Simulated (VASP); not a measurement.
# CrSBr: structure and properties in VASP

Aim: relax CrSBr with PBEsol + U, compute its properties on that cell and hold them against experiment. The steps: magnetic order: ferromagnetic, magnetic order: antiferromagnetic within the cell, magnetic order: antiferromagnetic, q = (0, 0, 1/2), magnetic order: antiferromagnetic, q = (1/2, 1/2, 1/2), magnetic order: antiferromagnetic, q = (1/2, 1/2, 0), the orders side by side, full relaxation (PBEsol + U), second relaxation, single point with fields (PBEsol + U), band structure (PBEsol + U), total and projected DOS (PBEsol + U), zone-centre phonons (PBEsol + U), optical spectrum (PBEsol + U), core levels (PBEsol + U) and bands along the symmetry lines (PBEsol + U + SOC). The start is a computed cell from the Materials Project.

Program: VASP 6.6.1. Level of theory: PBEsol, DFT+U (Cr d 3 eV), spin-polarised from a ferromagnetic start; plane waves and PAW (Cr_pv, S, Br), in the first sound run; inputs show where later runs differ. Results are calculated unless marked as measured.

Experimental background.

For CrSBr, orthorhombic layered (bulk crystal, 10 K), “Raman scattering signatures of the strong spin-phonon coupling in the bulk magnetic van der Waals material CrSBr” (2022, arxiv:2211.12939) quotes earlier work: lattice constant a 3.51069 Å [Literature measurement used as calculation input; a different sample]; lattice constant b 4.74623 Å [Literature measurement used as calculation input; a different sample]; lattice constant c (c, stacking direction) 7.9162 Å [Literature measurement used as calculation input; a different sample].

For CrSBr, orthorhombic layered, paramagnetic (bulk crystal grown by chemical vapour transport, 300 K), “Optical markers of magnetic phase transition in CrSBr” (2023, arxiv:2303.17926) gives, by photoreflectance and optical absorption: band gap (E1 direct optical gap from photoreflectance and absorption) 1.2 eV [Room-temperature value in the paramagnetic phase; excitonic contribution not separated …].

For CrSBr, orthorhombic FeOCl-type (ground CVT-grown single crystals, 1.8 K), “Dynamic Magnetic Crossover at the Origin of the Hidden-Order in van der Waals Antiferromagnet CrSBr” (2022, arxiv:2203.11785) gives, by neutron powder diffraction, Rietveld: moment of Cr (ordered moment per Cr) 3.09 ± 0.01 μB.

## Step 1: Starting point

The structure is orthorhombic, space group Pmmn (No. 59). Conventional cell: a = 3.540 Å, b = 4.755 Å, c = 8.394 Å, α = 90.00°, β = 90.00°, γ = 90.00°. Cr has 4 S at 2.39 to 2.42 Å and 2 Br at 2.51 Å nearest. Nearest to S lie 4 Cr at 2.39 to 2.42 Å. Nearest to Br lie 2 Cr at 2.51 Å. Farther neighbours and most contacts between anions are not listed.

As a file:

```cif
data_structure
_symmetry_space_group_name_H-M 'Pmmn:1'
_symmetry_Int_Tables_number 59
_cell_length_a 3.5405
_cell_length_b 4.7555
_cell_length_c 8.3940
_cell_angle_alpha 90.000
_cell_angle_beta 90.000
_cell_angle_gamma 90.000
_cell_volume 141.33
loop_
_atom_site_label
_atom_site_type_symbol
_atom_site_symmetry_multiplicity
_atom_site_Wyckoff_symbol
_atom_site_fract_x
_atom_site_fract_y
_atom_site_fract_z
_atom_site_occupancy
Cr1 Cr 2 b 0.50000 0.00000 0.87874 1
S1 S 2 a 0.50000 0.50000 0.92950 1
Br1 Br 2 a 0.00000 0.00000 0.66596 1
```

## Step 2: Magnetic order: ferromagnetic

The properties of a magnet depend on its order, so a few collinear patterns are compared first on the cell as listed, beginning with all moments parallel. PBEsol restores the gradient expansion of exchange and is tuned for the cells of solids. A Hubbard U penalises fractional filling of the localised shell, which semilocal functionals favour.

The input, INCAR:

```
SYSTEM = CrSBr
PREC = Accurate
ENCUT = 400
EDIFF = 1E-06
NELM = 100
ISMEAR = 0
SIGMA = 0.05
LREAL = .FALSE.
ALGO = Normal
GGA = PS
NBANDS = 38
ISPIN = 2
MAGMOM = 3 3 0 0 0 0
LDAU = .TRUE.
LDAUTYPE = 2
LDAUL = 2 -1 -1
LDAUU = 3 0 0
LDAUJ = 0 0 0
LDAUPRINT = 1
LASPH = .TRUE.
LMAXMIX = 4
LORBIT = 11
LWAVE = .FALSE.
LCHARG = .FALSE.
KPAR = 8
ISIF = 2
```

The input, POSCAR:

```
CrSBr
1.0
    3.5404561400      0.0000000000      0.0000000000
    0.0000000000      4.7554718500      0.0000000000
    0.0000000000      0.0000000000      8.3940423500
Cr S Br
2 2 2
Direct
    0.5000000000      0.0000000000      0.8787434000
    0.0000000000      0.5000000000      0.1212566000
    0.5000000000      0.5000000000      0.9295014300
    0.0000000000      0.0000000000      0.0704985700
    0.0000000000      0.0000000000      0.6659578600
    0.5000000000      0.5000000000      0.3340421400
```

The input, KPOINTS:

```
Automatic mesh
0
Gamma
6 5 3
0 0 0
```

PAW data sets: Cr_pv, S and Br (PBE family, release 64).

Started as:

```console
> mpirun -np 8 vasp_std
```

Log:

```text
[banner, memory and clock lines left out]
running    8 mpi-ranks, on    1 nodes
 distrk:  each k-point on    1 cores,    8 groups
 distr:  one band on    1 cores,    1 groups

 POSCAR found type information on POSCAR CrS Br
 POSCAR found :  3 types and       6 ions
|                                                                             |
|           W    W    AA    RRRRR   N    N  II  N    N   GGGG   !!!           |
|           W    W   A  A   R    R  NN   N  II  NN   N  G    G  !!!           |
|           W    W  A    A  R    R  N N  N  II  N N  N  G       !!!           |
|           W WW W  AAAAAA  RRRRR   N  N N  II  N  N N  G  GGG   !            |
|           WW  WW  A    A  R   R   N   NN  II  N   NN  G    G                |
|           W    W  A    A  R    R  N    N  II  N    N   GGGG   !!!           |
|                                                                             |
|     For optimal performance we recommend to set                             |
|       NCORE = 2 up to number-of-cores-per-socket                            |
|     NCORE specifies how many cores store one orbital (NPAR=cpu/NCORE).      |
|     This setting can greatly improve the performance of VASP for DFT.       |
|     The default, NCORE=1 might be grossly inefficient on modern             |
|     multi-core architectures or massively parallel machines. Do your        |
|     Unfortunately you need to use the default for GW and RPA                |
|     calculations (for HF NCORE is supported but not extensively tested      |
|     yet).                                                                   |
|                                                                             |

|                                                                             |
|               ----> ADVICE to this user running VASP <----                  |
|                                                                             |
|     You enforced a specific xc type in the INCAR file but a different       |
|     [... a line on the potential file left out ...]
|     I HOPE YOU KNOW WHAT YOU ARE DOING!                                     |
|                                                                             |

 LDA part: xc-table for (Slater+PW92), standard interpolation
 POSCAR, INCAR and KPOINTS ok, starting setup
 FFT: planning ... GRIDC
 FFT: planning ... GRID_SOFT
 FFT: planning ... GRID
 WAVECAR not read
 entering main loop
       N       E                     dE             d eps       ncg     rms          rms(c)
DAV:   1     0.408591277989E+03    0.40859E+03   -0.21913E+04  4040   0.101E+03
DAV:   2    -0.115349790561E+01   -0.40974E+03   -0.38978E+03  4106   0.296E+02
DAV:   3    -0.345947456878E+02   -0.33441E+02   -0.33007E+02  4330   0.878E+01
DAV:   4    -0.353309964339E+02   -0.73625E+00   -0.73503E+00  4318   0.136E+01
DAV:   5    -0.353518671813E+02   -0.20871E-01   -0.20869E-01  5288   0.208E+00    0.197E+01
DAV:   6    -0.344843624253E+02    0.86750E+00   -0.34205E+01  4290   0.455E+01    0.188E+01
DAV:   7    -0.334901880690E+02    0.99417E+00   -0.94400E+00  4160   0.306E+01    0.780E+00
DAV:   8    -0.335840496625E+02   -0.93862E-01   -0.80896E-01  4188   0.373E+00    0.394E+00
DAV:   9    -0.335876719376E+02   -0.36223E-02   -0.13300E-01  4626   0.340E+00    0.920E-01
DAV:  10    -0.335911487272E+02   -0.34768E-02   -0.37508E-02  4192   0.125E+00    0.339E-01
DAV:  11    -0.335918488692E+02   -0.70014E-03   -0.16237E-03  4834   0.255E-01    0.168E-01
DAV:  12    -0.335920006052E+02   -0.15174E-03   -0.42593E-04  4672   0.142E-01    0.874E-02
DAV:  13    -0.335920487170E+02   -0.48112E-04   -0.11681E-04  4624   0.686E-02    0.353E-02
DAV:  14    -0.335920639474E+02   -0.15230E-04   -0.29295E-05  4362   0.370E-02    0.185E-02
DAV:  15    -0.335920680658E+02   -0.41184E-05   -0.60661E-06  4408   0.102E-02    0.102E-02
DAV:  16    -0.335920698678E+02   -0.18020E-05   -0.15677E-06  2970   0.678E-03    0.395E-03
DAV:  17    -0.335920706691E+02   -0.80124E-06   -0.74159E-07  2582   0.448E-03
   1 F= -.33592071E+02 E0= -.33592071E+02  d E =-.224870E-24  mag=     6.0000
```

Run time: 17 s. Hardware: 8 MPI ranks of Intel Xeon 6975P-C (Granite Rapids), shared host; peak memory 2.7 GiB; 2 min of CPU time.

The logs omit lines about the potential files and the build; timing stands in the text.

OUTCAR, selected parts (step 2):

```text
ion  position               nearest neighbor table
   1  0.500  0.000  0.879-   4 2.39   4 2.39   3 2.42   3 2.42   5 2.51   5 2.51
   2  0.000  0.500  0.121-   3 2.39   3 2.39   4 2.42   4 2.42   6 2.51   6 2.51
   3  0.500  0.500  0.930-   2 2.39   2 2.39   1 2.42   1 2.42
   4  0.000  0.000  0.070-   1 2.39   1 2.39   2 2.42   2 2.42
   5  0.000  0.000  0.666-   1 2.51   1 2.51
   6  0.500  0.500  0.334-   2 2.51   2 2.51

  LATTYP: Found a simple orthorhombic cell.
 ALAT       =     3.5404561400
 B/A-ratio  =     1.3431805570
 C/A-ratio  =     2.3708929070

 Subroutine GETGRP returns: Found  8 space group operations
 (whereof  4 operations were pure point group operations)

The static configuration has the point symmetry C_2v.
 The point group associated with its full space group is D_2h.

 Found     24 irreducible k-points:

   k-points           NKPTS =     24   k-points in BZ     NKDIM =     24   number of bands    NBANDS=     38

   dimension x,y,z NGX =    24 NGY =   32 NGZ =   56
   dimension x,y,z NGXF=    48 NGYF=   64 NGZF=  112

   ENCUT  =  400.0 eV  29.40 Ry    5.42 a.u.   5.77  7.75 13.69*2*pi/ulx,y,z

   NELECT =      50.0000    total number of electrons

 k-points in reciprocal lattice and weights: Automatic mesh
   0.00000000  0.00000000  0.00000000       0.011
   0.16666667  0.00000000  0.00000000       0.022
   0.33333333  0.00000000  0.00000000       0.022
   0.50000000  0.00000000  0.00000000       0.011
   0.00000000  0.20000000  0.00000000       0.022
   0.16666667  0.20000000  0.00000000       0.044
   0.33333333  0.20000000  0.00000000       0.044
   0.50000000  0.20000000  0.00000000       0.022
   0.00000000  0.40000000  0.00000000       0.022
[...]
0.33333333  0.40000000  0.33333333       0.089
   0.50000000  0.40000000  0.33333333       0.044

atom =   1  type =  1  l = 2

 onsite density matrix

spin component  1

  0.9124  0.0000  0.0000  0.0000  0.0000
  0.0000  0.9075  0.0000  0.0000  0.0000
  0.0000  0.0000  0.7772  0.0000 -0.2294
  0.0000  0.0000  0.0000  0.4247  0.0000
  0.0000  0.0000 -0.2294  0.0000  0.5243

spin component  2

  0.0372  0.0000  0.0000  0.0000  0.0000
  0.0000  0.0381  0.0000  0.0000  0.0000
  0.0000  0.0000  0.0715  0.0000  0.0650
  0.0000  0.0000  0.0000  0.2006  0.0000
  0.0000  0.0000  0.0650  0.0000  0.1556

 occupancies and eigenvectors

  o =  0.0361  v =  0.0000  0.0000  0.0000  0.0000  0.0000  0.0000  0.0000 -0.8786  0.0000  0.4776      0.0000  0.0000  0.0000  0.0000  0.0000  0.0000  0.0000  0.0000  0.0000  0.0000
  o =  0.0372  v =  0.0000  0.0000  0.0000  0.0000  0.0000  1.0000  0.0000  0.0000  0.0000  0.0000      0.0000  0.0000  0.0000  0.0000  0.0000  0.0000  0.0000  0.0000  0.0000  0.0000
  o =  0.0381  v =  0.0000  0.0000  0.0000  0.0000  0.0000  0.0000  1.0000  0.0000  0.0000  0.0000      0.0000  0.0000  0.0000  0.0000  0.0000  0.0000  0.0000  0.0000  0.0000  0.0000
  o =  0.1909  v =  0.0000  0.0000  0.0000  0.0000  0.0000  0.0000  0.0000 -0.4776  0.0000 -0.8786      0.0000  0.0000  0.0000  0.0000  0.0000  0.0000  0.0000  0.0000  0.0000  0.0000
  o =  0.2006  v =  0.0000  0.0000  0.0000  0.0000  0.0000  0.0000  0.0000  0.0000 -1.0000  0.0000      0.0000  0.0000  0.0000  0.0000  0.0000  0.0000  0.0000  0.0000  0.0000  0.0000
  o =  0.3888  v =  0.0000  0.0000 -0.5085  0.0000 -0.8611  0.0000  0.0000  0.0000  0.0000  0.0000      0.0000  0.0000  0.0000  0.0000  0.0000  0.0000  0.0000  0.0000  0.0000  0.0000
  o =  0.4247  v =  0.0000  0.0000  0.0000  1.0000  0.0000  0.0000  0.0000  0.0000  0.0000  0.0000      0.0000  0.0000  0.0000  0.0000  0.0000  0.0000  0.0000  0.0000  0.0000  0.0000
  o =  0.9075  v =  0.0000  1.0000  0.0000  0.0000  0.0000  0.0000  0.0000  0.0000  0.0000  0.0000      0.0000  0.0000  0.0000  0.0000  0.0000  0.0000  0.0000  0.0000  0.0000  0.0000
  o =  0.9124  v =  1.0000  0.0000  0.0000  0.0000  0.0000  0.0000  0.0000  0.0000  0.0000  0.0000      0.0000  0.0000  0.0000  0.0000  0.0000  0.0000  0.0000  0.0000  0.0000  0.0000
  o =  0.9127  v =  0.0000  0.0000 -0.8611  0.0000  0.5085  0.0000  0.0000  0.0000  0.0000  0.0000      0.0000  0.0000  0.0000  0.0000  0.0000  0.0000  0.0000  0.0000  0.0000  0.0000

atom =   2  type =  1  l = 2

 onsite density matrix

spin component  1

spin component  2

 occupancies and eigenvectors

 average (electrostatic) potential at core
       1 -73.5052       2 -73.5052       3 -88.4117       4 -88.4117       5 -62.3973
       6 -62.3973

 E-fermi :   2.7944

 spin component 1
 k-point     1 :       0.0000    0.0000    0.0000
  band No.  band energies     occupation
    ...
     24       1.1121      1.00000
     25       1.7592      1.00000
     26       2.0041      1.00000
     27       2.2244      1.00000
     28       2.4480      1.00000
     29       3.3395      0.00000
     30       3.3505      0.00000
     31       4.6630      0.00000
     32       4.8115      0.00000
     33       7.5458      0.00000
    ...

 k-point     2 :       0.1667    0.0000    0.0000
  band No.  band energies     occupation
    ...
     24       1.0036      1.00000
     25       1.7402      1.00000
     26       1.7591      1.00000
     27       1.9257      1.00000
     28       2.4012      1.00000
     29       3.3525      0.00000
     30       3.3843      0.00000
     31       4.2432      0.00000
     32       4.3634      0.00000
     33       8.2394      0.00000
    ...

 k-point     3 :       0.3333    0.0000    0.0000
  band No.  band energies     occupation
    ...
     24       1.0281      1.00000
     25       1.3029      1.00000
     26       1.3776      1.00000
     27       1.6915      1.00000
     28       2.1906      1.00000
     29       3.2601      0.00000
     30       3.3062      0.00000
     31       4.2745      0.00000
     32       4.4899      0.00000
     33       8.0823      0.00000
    ...

 k-point     4 :       0.5000    0.0000    0.0000
  band No.  band energies     occupation
    ...
     24       0.7543      1.00000
     25       1.1133      1.00000
     26       1.1133      1.00000
     27       1.7635      1.00000
     28       1.7635      1.00000
     29       3.2351      0.00000
     30       3.2351      0.00000
     31       4.6155      0.00000
     32       4.6155      0.00000
     33       7.9105      0.00000
    ...

 k-point     5 :       0.0000    0.2000    0.0000
  band No.  band energies     occupation
    ...
     24       1.0360      1.00000
     25       1.6213      1.00000
     26       1.6284      1.00000
     27       1.9331      1.00000
     28       2.1788      1.00000
     29       3.8533      0.00000
     30       4.5900      0.00000
     31       4.7144      0.00000
     32       4.8628      0.00000
     33       8.0649      0.00000
    ...

 k-point     6 :       0.1667    0.2000    0.0000
  band No.  band energies     occupation
    ...
     24       1.1045      1.00000
     25       1.5359      1.00000
     26       1.5469      1.00000
     27       1.9013      1.00000
     28       2.0078      1.00000
     29       3.8335      0.00000
     30       4.3050      0.00000
     31       4.3920      0.00000
     32       4.6843      0.00000
     33       8.2416      0.00000
    ...

  Total       -0.6352110     -0.4062239     -0.3570171      0.0000000      0.0000000      0.0000000
  in kB       -7.2011951     -4.6052381     -4.0473951      0.0000000      0.0000000      0.0000000
  external PRESSURE =      -5.2846095 kB  Pullay stress =       0.0000000 kB

  energy-cutoff  :      400.00
  volume of cell :      141.33
      direct lattice vectors                 reciprocal lattice vectors
     3.540456140  0.000000000  0.000000000     0.282449481  0.000000000  0.000000000
     0.000000000  4.755471850  0.000000000     0.000000000  0.210284075  0.000000000
     0.000000000  0.000000000  8.394042350     0.000000000  0.000000000  0.119132113

 POSITION                                       TOTAL-FORCE (eV/Angst)
 -----------------------------------------------------------------------------------
      1.77023      0.00000      7.37621         0.000000      0.000000     -0.100909
      0.00000      2.37774      1.01783         0.000000      0.000000      0.100909
      1.77023      2.37774      7.80227         0.000000      0.000000     -0.040309
      0.00000      0.00000      0.59177         0.000000      0.000000      0.040309
      0.00000      0.00000      5.59008         0.000000      0.000000      0.054352
      1.77023      2.37774      2.80396         0.000000      0.000000     -0.054352
 -----------------------------------------------------------------------------------
    total drift:                                0.000000      0.000000      0.000000

  FREE ENERGIE OF THE ION-ELECTRON SYSTEM (eV)
  ---------------------------------------------------
  free  energy   TOTEN  =       -33.5920706691 eV

  energy  without entropy=      -33.5920706691  energy(sigma->0) =      -33.59207067

 total charge
# of ion       s       p       d       tot
------------------------------------------
    1        0.279   6.275   4.024  10.578
    2        0.279   6.275   4.024  10.578
    3        1.325   2.405   0.000   3.730
    4        1.325   2.405   0.000   3.730
    5        1.606   3.231   0.020   4.857
    6        1.606   3.231   0.020   4.857
--------------------------------------------------
tot          6.418  23.823   8.087  38.328

 magnetization (x)
# of ion       s       p       d       tot
------------------------------------------
    1        0.037   0.037   3.035   3.108
    2        0.037   0.037   3.035   3.108
    3       -0.012  -0.167   0.000  -0.180
    4       -0.012  -0.167   0.000  -0.180
    5       -0.001  -0.047   0.005  -0.043
    6       -0.001  -0.047   0.005  -0.043
--------------------------------------------------
tot          0.047  -0.356   6.079   5.770

[... 6 further parts left out ...]
```

The gap is read on the k-mesh alone, so it is an upper bound where the band edges lie off the mesh. The PAW data sets were made with PBE, which is usual practice but a small mismatch for other functionals.

A gap read on the k-mesh alone can miss the band edges.

This step gave:

- SCF cycles: 17
- electrons: 50
- bands: 38
- irreducible k-points: 24
- symmetry operations: 8
- free energy (TOTEN): -33.59 eV
- Fermi energy: 2.794 eV
- pressure: -0.5285 GPa
- moment of the cell, from the last line of the log: 6 μB
- metallic: no
- valence top at k: 0, 0, 0
- conduction bottom at k: 0.5, 0, 0
- least direct gap at k: 0, 0, 0.3333
- gap on the k-mesh: 0.7871 eV
- least direct gap on the k-mesh: 0.8734 eV

Spin moment in the PAW sphere by atom:

```tsv
atom	spin moment in the PAW sphere (μB)
Cr1	3.11
Cr2	3.11
S3	-0.18
S4	-0.18
Br5	-0.04
Br6	-0.04
```

Force by atom:

```tsv
atom	x (eV/Å)	y (eV/Å)	z (eV/Å)	size
Cr1	0.000	0.000	-0.101	0.101
Cr2	0.000	0.000	0.101	0.101
S3	0.000	0.000	-0.040	0.040
S4	0.000	0.000	0.040	0.040
Br5	0.000	0.000	0.054	0.054
Br6	0.000	0.000	-0.054	0.054
```

The run ends ferromagnetic with a largest moment of 3.11 μB, and the mesh shows a gap of 0.79 eV.

(Part 1 of 13 ends here.)

[Lines on the potential files, build, host, timing and source positions are cut from VASP's logs without a mark.]

[Logs are printed without paths, hosts, clocks, repeated set-up lines and the standing remarks that a program may print on its own settings, such as how far it seeks lower states.]

[Hosts, paths, dates, database ids (printed as entryN), source tags and the programs' standing remarks are cut or masked in the printed files.]

[A measured line is paired with the nearest computed mode of its activity, which favours agreement.]

[In band tables of VASP the shares of atoms and orbitals are scaled to a sum of 1 inside the atoms' spheres.]
